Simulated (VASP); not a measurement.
# TiAu (Pm-3m) in VASP: notebook

TiAu is run at these levels: PBEsol; tasks: single point, relaxation of cell and atoms.

All numbers are computed with VASP 6.6.1; they aren't measurements. Logs are shortened: lines on timing, memory, paths and dates and some standing lists are left out, and cuts for length are marked.

**1. The cell of the first run**

Symmetry: Pm-3m, No. 221, cubic system. The conventional cell has a = 3.223 Å, b = 3.223 Å, c = 3.223 Å, α = 90.00°, β = 90.00°, γ = 90.00°. Within 3.7 Å of Ti (site symmetry m-3m) lie 8 Au at 2.79 Å and 6 Ti at 3.22 Å. Within 3.7 Å of Au (site symmetry m-3m) lie 8 Ti at 2.79 Å and 6 Au at 3.22 Å.

**2. Single point, PBEsol, collinear spin, ferromagnetic start**

Input file INCAR:

```
SYSTEM = TiAu
PREC = Accurate
ENCUT = 520
EDIFF = 1E-6
ISMEAR = 0
SIGMA = 0.1
LREAL = .False.
LASPH = .True.
NELM = 150
ALGO = Normal
ISIF = 2
LWAVE = .False.
LCHARG = .False.
ISPIN = 2
MAGMOM = 0.48 0
LORBIT = 11
LMAXMIX = 4
GGA = PS
NBANDS = 22
```

Input file KPOINTS:

```
Automatic mesh
0
Gamma
  14 14 14
  0 0 0
```

Input file POSCAR:

```
TiAu
1.0
    3.2234221652      0.0000000000      0.0000000000
    0.0000000000      3.2234221652      0.0000000000
    0.0000000000      0.0000000000      3.2234221652
Ti Au
1 1
Direct
    0.5000000000      0.5000000000      0.5000000000
    0.0000000000      0.0000000000      0.0000000000
```

Potentials or basis: VASP PAW PBE potentials, release 64 (Ti_sv, Au).

Run with:

```
cat potpaw_PBE.64/Ti_sv/POTCAR potpaw_PBE.64/Au/POTCAR > POTCAR
mpirun -np 1 vasp_std > vasp.out
```

OUTCAR:

```text
SYSTEM = TiAu
   PREC = Accurate
   ENCUT = 520
   EDIFF = 1E-6
   ISMEAR = 0
   LREAL = .False.
   LASPH = .True.
   NELM = 150
   ISIF = 2
   ISPIN = 2
   LORBIT = 11
   GGA = PS

 ion  position               nearest neighbor table
   1  0.500  0.500  0.500-   2 2.79   2 2.79   2 2.79   2 2.79   2 2.79   2 2.79   2 2.79   2 2.79

   2  0.000  0.000  0.000-   1 2.79   1 2.79   1 2.79   1 2.79   1 2.79   1 2.79   1 2.79   1 2.79

  LATTYP: Found a simple cubic cell.
 ALAT       =     3.2234221652

  Lattice vectors:

 A1 = (   3.2234221652,   0.0000000000,   0.0000000000)
 A2 = (   0.0000000000,   3.2234221652,   0.0000000000)
 A3 = (   0.0000000000,   0.0000000000,   3.2234221652)

Analysis of symmetry for initial positions (statically):
=====================================================================
 Subroutine PRICEL returns:
 Original cell was already a primitive cell.

 Routine SETGRP: Setting up the symmetry group for a
 simple cubic supercell.

 Subroutine GETGRP returns: Found 48 space group operations
 (whereof 48 operations were pure point group operations)
 out of a pool of 48 trial point group operations.

The static configuration has the point symmetry O_h .

Analysis of symmetry for dynamics (positions and initial velocities):
=====================================================================
 Subroutine PRICEL returns:
 Original cell was already a primitive cell.

 Routine SETGRP: Setting up the symmetry group for a
 simple cubic supercell.

 Subroutine GETGRP returns: Found 48 space group operations
 (whereof 48 operations were pure point group operations)
 out of a pool of 48 trial point group operations.

The dynamic configuration has the point symmetry O_h .

Analysis of structural, dynamic, and magnetic symmetry:
=====================================================================
 Subroutine PRICEL returns:
 Original cell was already a primitive cell.

 Routine SETGRP: Setting up the symmetry group for a
 simple cubic supercell.

 Subroutine GETGRP returns: Found 48 space group operations
 (whereof 48 operations were pure point group operations)
 out of a pool of 48 trial point group operations.

The overall configuration has the point symmetry O_h .

 Subroutine INISYM returns: Found 48 space group operations
 (whereof 48 operations are pure point group operations),
 and found     1 'primitive' translations

----------------------------------------------------------------------------------------

                                     Primitive cell

  volume of cell :      33.4928

  direct lattice vectors                    reciprocal lattice vectors
     3.223422165  0.000000000  0.000000000     0.310229299  0.000000000  0.000000000
     0.000000000  3.223422165  0.000000000     0.000000000  0.310229299  0.000000000
     0.000000000  0.000000000  3.223422165     0.000000000  0.000000000  0.310229299

  length of vectors
     3.223422165  3.223422165  3.223422165     0.310229299  0.310229299  0.310229299

  position of ions in fractional coordinates (direct lattice)
     0.500000000  0.500000000  0.500000000
     0.000000000  0.000000000  0.000000000

  ion indices of the primitive-cell ions
   primitive index   ion index
                 1           1
                 2           2

----------------------------------------------------------------------------------------

 KPOINTS: Automatic mesh

Automatic generation of k-mesh.
 Grid dimensions read from file:
 generate k-points for:   14   14   14

 Generating k-lattice:

  Cartesian coordinates                     Fractional coordinates (reciprocal lattice)
     0.022159236  0.000000000  0.000000000     0.071428571  0.000000000  0.000000000
     0.000000000  0.022159236  0.000000000     0.000000000  0.071428571  0.000000000
     0.000000000  0.000000000  0.022159236     0.000000000  0.000000000  0.071428571

  Length of vectors
     0.022159236  0.022159236  0.022159236

  Shift w.r.t. Gamma in fractional coordinates (k-lattice)
     0.000000000  0.000000000  0.000000000

 Subroutine IBZKPT returns following result:
 ===========================================

 Found    120 irreducible k-points:

 Following reciprocal coordinates:
            Coordinates               Weight
  0.000000  0.000000  0.000000      1.000000
  0.071429  0.000000  0.000000      6.000000
  0.142857  0.000000  0.000000      6.000000
  0.214286  0.000000  0.000000      6.000000
  0.285714  0.000000  0.000000      6.000000
  0.357143  0.000000  0.000000      6.000000
[... 16 lines left out ...]
  0.285714  0.214286  0.000000     24.000000
  0.357143  0.214286  0.000000     24.000000
 [... further k-points ...]
   k-points           NKPTS =    120   k-points in BZ     NKDIM =    120   number of bands    NBANDS=     22
   number of dos      NEDOS =    301   number of ions     NIONS =      2
   total plane-waves  NPLWV =  13824
   dimension x,y,z NGX =    24 NGY =   24 NGZ =   24
   dimension x,y,z NGXF=    48 NGYF=   48 NGZF=   48
   ions per type =               1   1
   NGX,Y,Z   is equivalent  to a cutoff of  12.38, 12.38, 12.38 a.u.
   NGXF,Y,Z  is equivalent  to a cutoff of  24.76, 24.76, 24.76 a.u.
 SYSTEM =  TiAu
   PREC   = accura    normal or accurate (medium, high low for compatibility)
   ISTART =      0    job   : 0-new  1-cont  2-samecut
   ICHARG =      2    charge: 1-file 2-atom 10-const
   ISPIN  =      2    spin polarized calculation?
   LNONCOLLINEAR =      F non collinear calculations
   LSORBIT =      F    spin-orbit coupling
   LASPH  =      T    aspherical Exc in radial PAW
   ENCUT  =  520.0 eV  38.22 Ry    6.18 a.u.   5.99  5.99  5.99*2*pi/ulx,y,z
   NELM   =    150;   NELMIN=  2; NELMDL= -5     # of ELM steps
   EDIFF  = 0.1E-05   stopping-criterion for ELM
   LREAL  =      F    real-space projection
   EDIFFG = 0.1E-04   stopping-criterion for IOM
   NSW    =      0    number of steps for IOM
   IBRION =     -1    ionic relax: 0-MD 1-quasi-New 2-CG
   NFREE  =      0    steps in history (QN), initial steepest desc. (CG)
   ISIF   =      2    stress and relaxation
   ISYM   =      2    0-nonsym 1-usesym 2-fastsym
   POTIM  = 0.5000    time-step for ionic-motion
   TEBEG  =    0.0;   TEEND  =   0.0 temperature during run
   PSTRESS=    0.0 pullay stress
   NELECT =      23.0000    total number of electrons
   NUPDOWN=      -1.0000    fix difference up-down
   EMIN   =  10.00;   EMAX   =-10.00  energy-range for DOS
   EFERMI =   0.00;   METHOD = LEGACY
   ISMEAR =     0;   SIGMA  =   0.10  broadening in eV -4-tet -1-fermi 0-gaus
   EFERMI_NEDOS =   21; number of points for ismear=-14 and -15
   IALGO  =     38    algorithm
   IMIX   =      4    mixing-type and parameters
     AMIX     =   0.40;   BMIX     =  1.00
     AMIX_MAG =   1.60;   BMIX_MAG =  1.00
  volume/ion in A,a.u.               =      16.75       113.01
  Fermi-wavevector in a.u.,A,eV,Ry     =   1.444332  2.729391 28.383030  2.086094
  Thomas-Fermi vector in A             =   2.562639
   LORBIT       =     11    0 simple, 1 ext, 2 COOP (PROOUT), +10 PAW based schemes
   GGA     = PS    functional components
   LHFCALC =     F    Hartree Fock is set to
   AEXX    =    0.0000 exact exchange contribution
   IVDW    =     0    specifies the selected vdW correction
   LEPSILON=     F    determine dielectric tensor
   LRPA    =     F    only Hartree local field effects (RPA)
 spin polarized calculation
 Gauss-broadening in eV      SIGMA  =   0.10
  energy-cutoff  :      520.00
  volume of cell :       33.49
 maximum number of plane-waves:       922
 NGX is ok and might be reduce to    24
   NGX = 11   NGY = 11   NGZ = 11

 number of electron      22.9999999 magnetization       0.8455048

 Free energy of the ion-electron system (eV)
  ---------------------------------------------------
  ext. energy  EPLUGINS =         0.00000000
  ---------------------------------------------------
  free energy    TOTEN  =       -12.95467845 eV

  energy without entropy =      -12.94068524  energy(sigma->0) =      -12.94768184

 E-fermi :   9.5414     XC(G=0): -12.4058

 val. band max:        9.5381525905   @ k =   0.5000   0.3571   0.0714
 cond. band min:       9.5419835455   @ k =   0.1429   0.0714   0.0714
 fundamental gap:      0.0038309549
 Fermi energy:         9.5413956838

 spin component 1

 k-point     1 :       0.0000    0.0000    0.0000
  band No.  band energies     occupation
      1     -47.8822      1.00000
      2     -24.1613      1.00000
      3     -24.1613      1.00000
      4     -24.1613      1.00000
      5       0.5849      1.00000
      6       3.0886      1.00000
[... 14 lines left out ...]
     21      24.3382      0.00000
     22      25.9976      0.00000
[... 552 lines left out ...]
  band No.  band energies     occupation
      1     -47.8673      1.00000
      2     -24.2727      1.00000
      3     -24.2068      1.00000
      4     -24.1495      1.00000
      5       2.7742      1.00000
      6       3.7168      1.00000
[... 14 lines left out ...]
     21      23.8485      0.00000
     22      26.7487      0.00000

 [... further k-points ...]

 spin component 2

 k-point     1 :       0.0000    0.0000    0.0000
  band No.  band energies     occupation
      1     -47.3185      1.00000
      2     -23.5953      1.00000
      3     -23.5953      1.00000
      4     -23.5953      1.00000
      5       0.7853      1.00000
      6       3.2324      1.00000
[... 14 lines left out ...]
     21      24.7486      0.00000
     22      26.2050      0.00000
[... 552 lines left out ...]
  band No.  band energies     occupation
      1     -47.3037      1.00000
      2     -23.7062      1.00000
      3     -23.6403      1.00000
      4     -23.5833      1.00000
      5       2.9230      1.00000
      6       3.8450      1.00000
[... 14 lines left out ...]
     21      24.1743      0.00000
     22      26.9934      0.00000

 [... further k-points ...]

------------------------ aborting loop because EDIFF is reached ----------------------------------------

  FORCE on cell =-STRESS in cart. coord.  units (eV):
  Direction    XX          YY          ZZ          XY          YZ          ZX
  --------------------------------------------------------------------------------------
  -------------------------------------------------------------------------------------
  Total       -0.0160763     -0.0160763     -0.0160763      0.0000000     -0.0000000     -0.0000000
  in kB       -0.7690316     -0.7690316     -0.7690316      0.0000000     -0.0000000     -0.0000000
  external PRESSURE =      -0.7690316 kB  Pullay stress =       0.0000000 kB

 VOLUME and BASIS-vectors are now :
 -----------------------------------------------------------------------------
  energy-cutoff  :      520.00
  volume of cell :       33.49
      direct lattice vectors                 reciprocal lattice vectors
     3.223422165  0.000000000  0.000000000     0.310229299  0.000000000  0.000000000
     0.000000000  3.223422165  0.000000000     0.000000000  0.310229299  0.000000000
     0.000000000  0.000000000  3.223422165     0.000000000  0.000000000  0.310229299

 POSITION                                       TOTAL-FORCE (eV/Angst)
 -----------------------------------------------------------------------------------
      1.61171      1.61171      1.61171         0.000000      0.000000      0.000000
      0.00000      0.00000      0.00000         0.000000      0.000000      0.000000
 -----------------------------------------------------------------------------------
    total drift:                                0.000000      0.000000     -0.000000

  FREE ENERGIE OF THE ION-ELECTRON SYSTEM (eV)
  ---------------------------------------------------
  free  energy   TOTEN  =       -12.9546784496 eV

  energy  without entropy=      -12.9406852385  energy(sigma->0) =      -12.94768184

 total charge

# of ion       s       p       d       tot
------------------------------------------
    1        2.190   6.129   1.827  10.145
    2        0.737   0.486   8.600   9.822
--------------------------------------------------
tot          2.927   6.614  10.426  19.967

 magnetization (x)

# of ion       s       p       d       tot
------------------------------------------
    1        0.005   0.015   0.574   0.594
    2       -0.006   0.019   0.064   0.077
--------------------------------------------------
tot         -0.002   0.035   0.639   0.672
```

It took 92 s on 1 thread of Intel Xeon Platinum 8488C (Sapphire Rapids), shared host; peak memory 0.25 GiB.

What came out:

| Item | Value |
| --- | --- |
| Free energy | -12.9547 eV |
| Pressure | -0.1 GPa |
| Net moment | 0.85 μB per cell |
| Site moments | Ti +0.59; Au +0.08 μB |
| Valence electrons inside the program's atomic spheres | Ti 10.14; Au 9.82 |

Levels at points of the mesh, in eV from the Fermi level:
Spin up:
```csv
k point,band 8,band 9,band 10,band 11,band 12,band 13,band 14,band 15,band 16,band 17
"(0.00, 0.00, 0.00)",-4.44,-4.44,-4.44,0.00,0.00,1.88,1.88,1.88,6.74,6.74
"(0.50, 0.00, 0.00)",-4.84,-4.14,-4.13,-2.42,-1.16,0.10,0.10,1.32,2.38,13.10
"(0.50, 0.50, 0.00)",-5.31,-3.37,-2.13,-0.45,-0.45,0.45,1.89,1.89,1.89,5.08
"(0.50, 0.50, 0.50)",-3.32,-3.32,-2.10,-2.10,-2.10,1.94,1.94,2.43,7.63,7.63
```
Spin down:
```
           k point  band 8  band 9  band 10  band 11  band 12  band 13  band 14  band 15
(0.00, 0.00, 0.00)   -4.39   -4.39    -4.39     0.70     0.70     2.28     2.28     2.28
(0.50, 0.00, 0.00)   -4.79   -4.09    -3.77    -2.33    -0.41     0.47     0.47     1.73
(0.50, 0.50, 0.00)   -5.23   -3.29    -1.98    -0.21    -0.21     1.14     2.26     2.26
(0.50, 0.50, 0.50)   -3.25   -3.25    -1.82    -1.82    -1.82     2.48     2.75     2.75
```

Caveat: the PAW data sets were made with another functional, which shifts forces and pressure a little; spin-orbit coupling is left out, which moves the levels of the heavy elements.

**3. Relaxation of cell and atoms, PBEsol, collinear spin, ferromagnetic start**

This run uses another cell than the first one, of 17.23 Å³/atom, 1.029 times its volume.

Input file INCAR:

```
SYSTEM = TiAu
PREC = Accurate
ENCUT = 600
EDIFF = 1E-6
ISMEAR = 0
SIGMA = 0.1
LREAL = .False.
LASPH = .True.
NELM = 150
ALGO = Fast
ISIF = 3
LWAVE = .False.
LCHARG = .False.
ISPIN = 2
MAGMOM = 0.48 0
LORBIT = 11
LMAXMIX = 4
GGA = PS
IBRION = 2
NSW = 100
EDIFFG = -0.005
```

KPOINTS is that of step 2.

Input file POSCAR:

```
TiAu
1.0
    3.2540000000      0.0000000000      0.0000000000
    0.0000000000      3.2540000000      0.0000000000
    0.0000000000      0.0000000000      3.2540000000
Ti Au
1 1
Direct
    0.5000000000      0.5000000000      0.5000000000
    0.0000000000      0.0000000000      0.0000000000
```

Potentials or basis: VASP PAW PBE potentials, release 64 (Ti_sv, Au).

Run with:

```
cat potpaw_PBE.64/Ti_sv/POTCAR potpaw_PBE.64/Au/POTCAR > POTCAR
mpirun -np 1 vasp_std > vasp.out
```

OUTCAR:

```text
SYSTEM = TiAu
   PREC = Accurate
   ENCUT = 600
   EDIFF = 1E-6
   ISMEAR = 0
   LREAL = .False.
   LASPH = .True.
   NELM = 150
   ISIF = 3
   ISPIN = 2
   LORBIT = 11
   GGA = PS
   IBRION = 2
   NSW = 100
   EDIFFG = -0.005

 ion  position               nearest neighbor table
   1  0.500  0.500  0.500-   2 2.82   2 2.82   2 2.82   2 2.82   2 2.82   2 2.82   2 2.82   2 2.82

   2  0.000  0.000  0.000-   1 2.82   1 2.82   1 2.82   1 2.82   1 2.82   1 2.82   1 2.82   1 2.82

  LATTYP: Found a simple cubic cell.
 ALAT       =     3.2540000000

  Lattice vectors:

 A1 = (   3.2540000000,   0.0000000000,   0.0000000000)
 A2 = (   0.0000000000,   3.2540000000,   0.0000000000)
 A3 = (   0.0000000000,   0.0000000000,   3.2540000000)

Analysis of symmetry for initial positions (statically):
=====================================================================
 Subroutine PRICEL returns:
 Original cell was already a primitive cell.

 Routine SETGRP: Setting up the symmetry group for a
 simple cubic supercell.

 Subroutine GETGRP returns: Found 48 space group operations
[... 9 lines left out ...]

 Routine SETGRP: Setting up the symmetry group for a
 simple cubic supercell.

 Subroutine GETGRP returns: Found 48 space group operations
 (whereof 48 operations were pure point group operations)
 out of a pool of 48 trial point group operations.

The dynamic configuration has the point symmetry O_h .

Analysis of structural, dynamic, and magnetic symmetry:
[... 213 lines left out ...]
      3     -23.5852      1.00000
      4     -23.5852      1.00000
      5       0.8484      1.00000
      6       3.3281      1.00000
      7       3.3281      1.00000
      8       5.4564      1.00000
      9       5.4564      1.00000
     10       5.4564      1.00000
     11      10.0984      0.14134
     12      10.0984      0.14134
[... 888 lines left out ...]
--------------------------------------- Ionic step        3  -------------------------------------------

 number of electron      23.0000002 magnetization       0.8439402

 Free energy of the ion-electron system (eV)
  ---------------------------------------------------
  ext. energy  EPLUGINS =         0.00000000
  ---------------------------------------------------
  free energy    TOTEN  =       -12.95485477 eV

  energy without entropy =      -12.94083629  energy(sigma->0) =      -12.94784553

 E-fermi :   9.5431     XC(G=0): -12.4064

 val. band max:        9.5401132640   @ k =   0.5000   0.3571   0.0714
 cond. band min:       9.5441521405   @ k =   0.1429   0.0714   0.0714
 fundamental gap:      0.0040388765
 Fermi energy:         9.5431249579

 spin component 1

 k-point     1 :       0.0000    0.0000    0.0000
  band No.  band energies     occupation
      1     -47.8797      1.00000
      2     -24.1594      1.00000
      3     -24.1594      1.00000
      4     -24.1594      1.00000
      5       0.5863      1.00000
      6       3.0893      1.00000
      7       3.0893      1.00000
      8       5.1031      1.00000
      9       5.1031      1.00000
     10       5.1031      1.00000
     11       9.5443      0.49310
     12       9.5443      0.49310
[... 882 lines left out ...]
  FREE ENERGIE OF THE ION-ELECTRON SYSTEM (eV)
  ---------------------------------------------------
  free  energy   TOTEN  =       -12.9548547716 eV

  energy  without entropy=      -12.9408362915  energy(sigma->0) =      -12.94784553

 reached required accuracy - stopping structural energy minimisation

 total charge

# of ion       s       p       d       tot
------------------------------------------
    1        2.190   6.129   1.827  10.146
    2        0.737   0.486   8.600   9.822
--------------------------------------------------
tot          2.927   6.614  10.427  19.968

 magnetization (x)

# of ion       s       p       d       tot
------------------------------------------
    1        0.005   0.015   0.574   0.593
    2       -0.006   0.019   0.064   0.077
--------------------------------------------------
tot         -0.002   0.035   0.638   0.671
```

Wall time 12 min (1 thread of Intel Xeon Platinum 8488C (Sapphire Rapids), shared host); peak memory 0.29 GiB.

What came out:

```yaml
Free_energy: -12.9549 eV
Relaxed_volume: 16.74 Å³/atom
Relaxed_cell: a = 3.223 Å, b = 3.223 Å, c = 3.223 Å, α = 90.00°, β = 90.00°, γ = 90.00°
Space_group_after_relaxing_to_0.05_Å: Pm-3m (No. 221)
Energy_gained_by_relaxing: 6.1 meV/atom
Ionic_steps: 3
Pressure_after_relaxing: 0.0 GPa
Net_moment: 0.84 μB per cell
Site_moments: Ti +0.59; Au +0.08 μB
Valence_electrons_inside_the_program's_atomic_spheres: Ti 10.15; Au 9.82
```

Step by step:
```
step  energy change (eV)  largest force (eV/Å)  pressure (GPa)  volume (Å³)
   1              0.0000                0.0000           -3.92        34.46
   2              0.0049                0.0000            5.19        32.39
   3             -0.0122                0.0000            0.00        33.49
```

Final structure:
```cif
data_structure
_symmetry_space_group_name_H-M 'P 1'
_symmetry_Int_Tables_number 1
_cell_length_a 3.2233
_cell_length_b 3.2233
_cell_length_c 3.2233
_cell_angle_alpha 90.000
_cell_angle_beta 90.000
_cell_angle_gamma 90.000
_cell_volume 33.49
loop_
_atom_site_label
_atom_site_type_symbol
_atom_site_fract_x
_atom_site_fract_y
_atom_site_fract_z
_atom_site_occupancy
Ti1 Ti 0.50000 0.50000 0.50000 1
Au1 Au 0.00000 0.00000 0.00000 1
```

Caveat: the PAW data sets were made with another functional, which shifts forces and pressure a little; spin-orbit coupling is left out, which moves the levels of the heavy elements.
